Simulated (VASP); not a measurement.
A run of VASP 6.6.1 is set up as follows.

Contents of INCAR:

```
PREC = Accurate
ENCUT = 520
EDIFF = 1E-7
ISMEAR = 0
SIGMA = 0.02
LREAL = False
LASPH = True
NELM = 100
ALGO = Fast
ISIF = 2
LWAVE = False
LCHARG = False
GGA = PE
IVDW = 12
NBANDS = 29
```

File KPOINTS:

```
regular mesh
0
Gamma
  4 8 4
```

POSCAR

```
HfTeSe4
1.0
    6.0071363601      0.0000000000     -0.0206455754
    0.0000000000      3.8206530899      0.0000000000
   -0.0613757187      0.0000000000      6.7699294939
Hf Te Se
1 1 4
Direct
    0.0000000000      0.5000000000      0.5000000000
    0.0000000000      0.0000000000      0.0000000000
    0.7392374139      0.0000000000      0.6561205941
    0.2672089144      0.5000000000      0.8195462354
    0.7327910856      0.5000000000      0.1804537646
    0.2607625861      0.0000000000      0.3438794059
```

Potentials or basis: VASP PAW PBE potentials, release 64 (Hf_pv, Te, Se).

Run with:

```sh
$ cat potpaw_PBE.64/Hf_pv/POTCAR potpaw_PBE.64/Te/POTCAR potpaw_PBE.64/Se/POTCAR > POTCAR
$ mpirun -np 1 vasp_std > vasp.out
```

(1) Estimate the largest force.

(2) What does it give for the dispersion energy per atom?

(3) What does it give for the pressure?

Results:

(1) 0.037 eV/Å.

(2) -0.380 eV.

(3) -0.2 GPa.

Timing: the PBE+D3(BJ) single point behind this (6 atoms in its input) needed 4.3 min of wall time on one MPI rank of Intel Xeon Platinum 8259CL (Skylake/Cascade Lake). The host was shared with other jobs, which can slow a run.
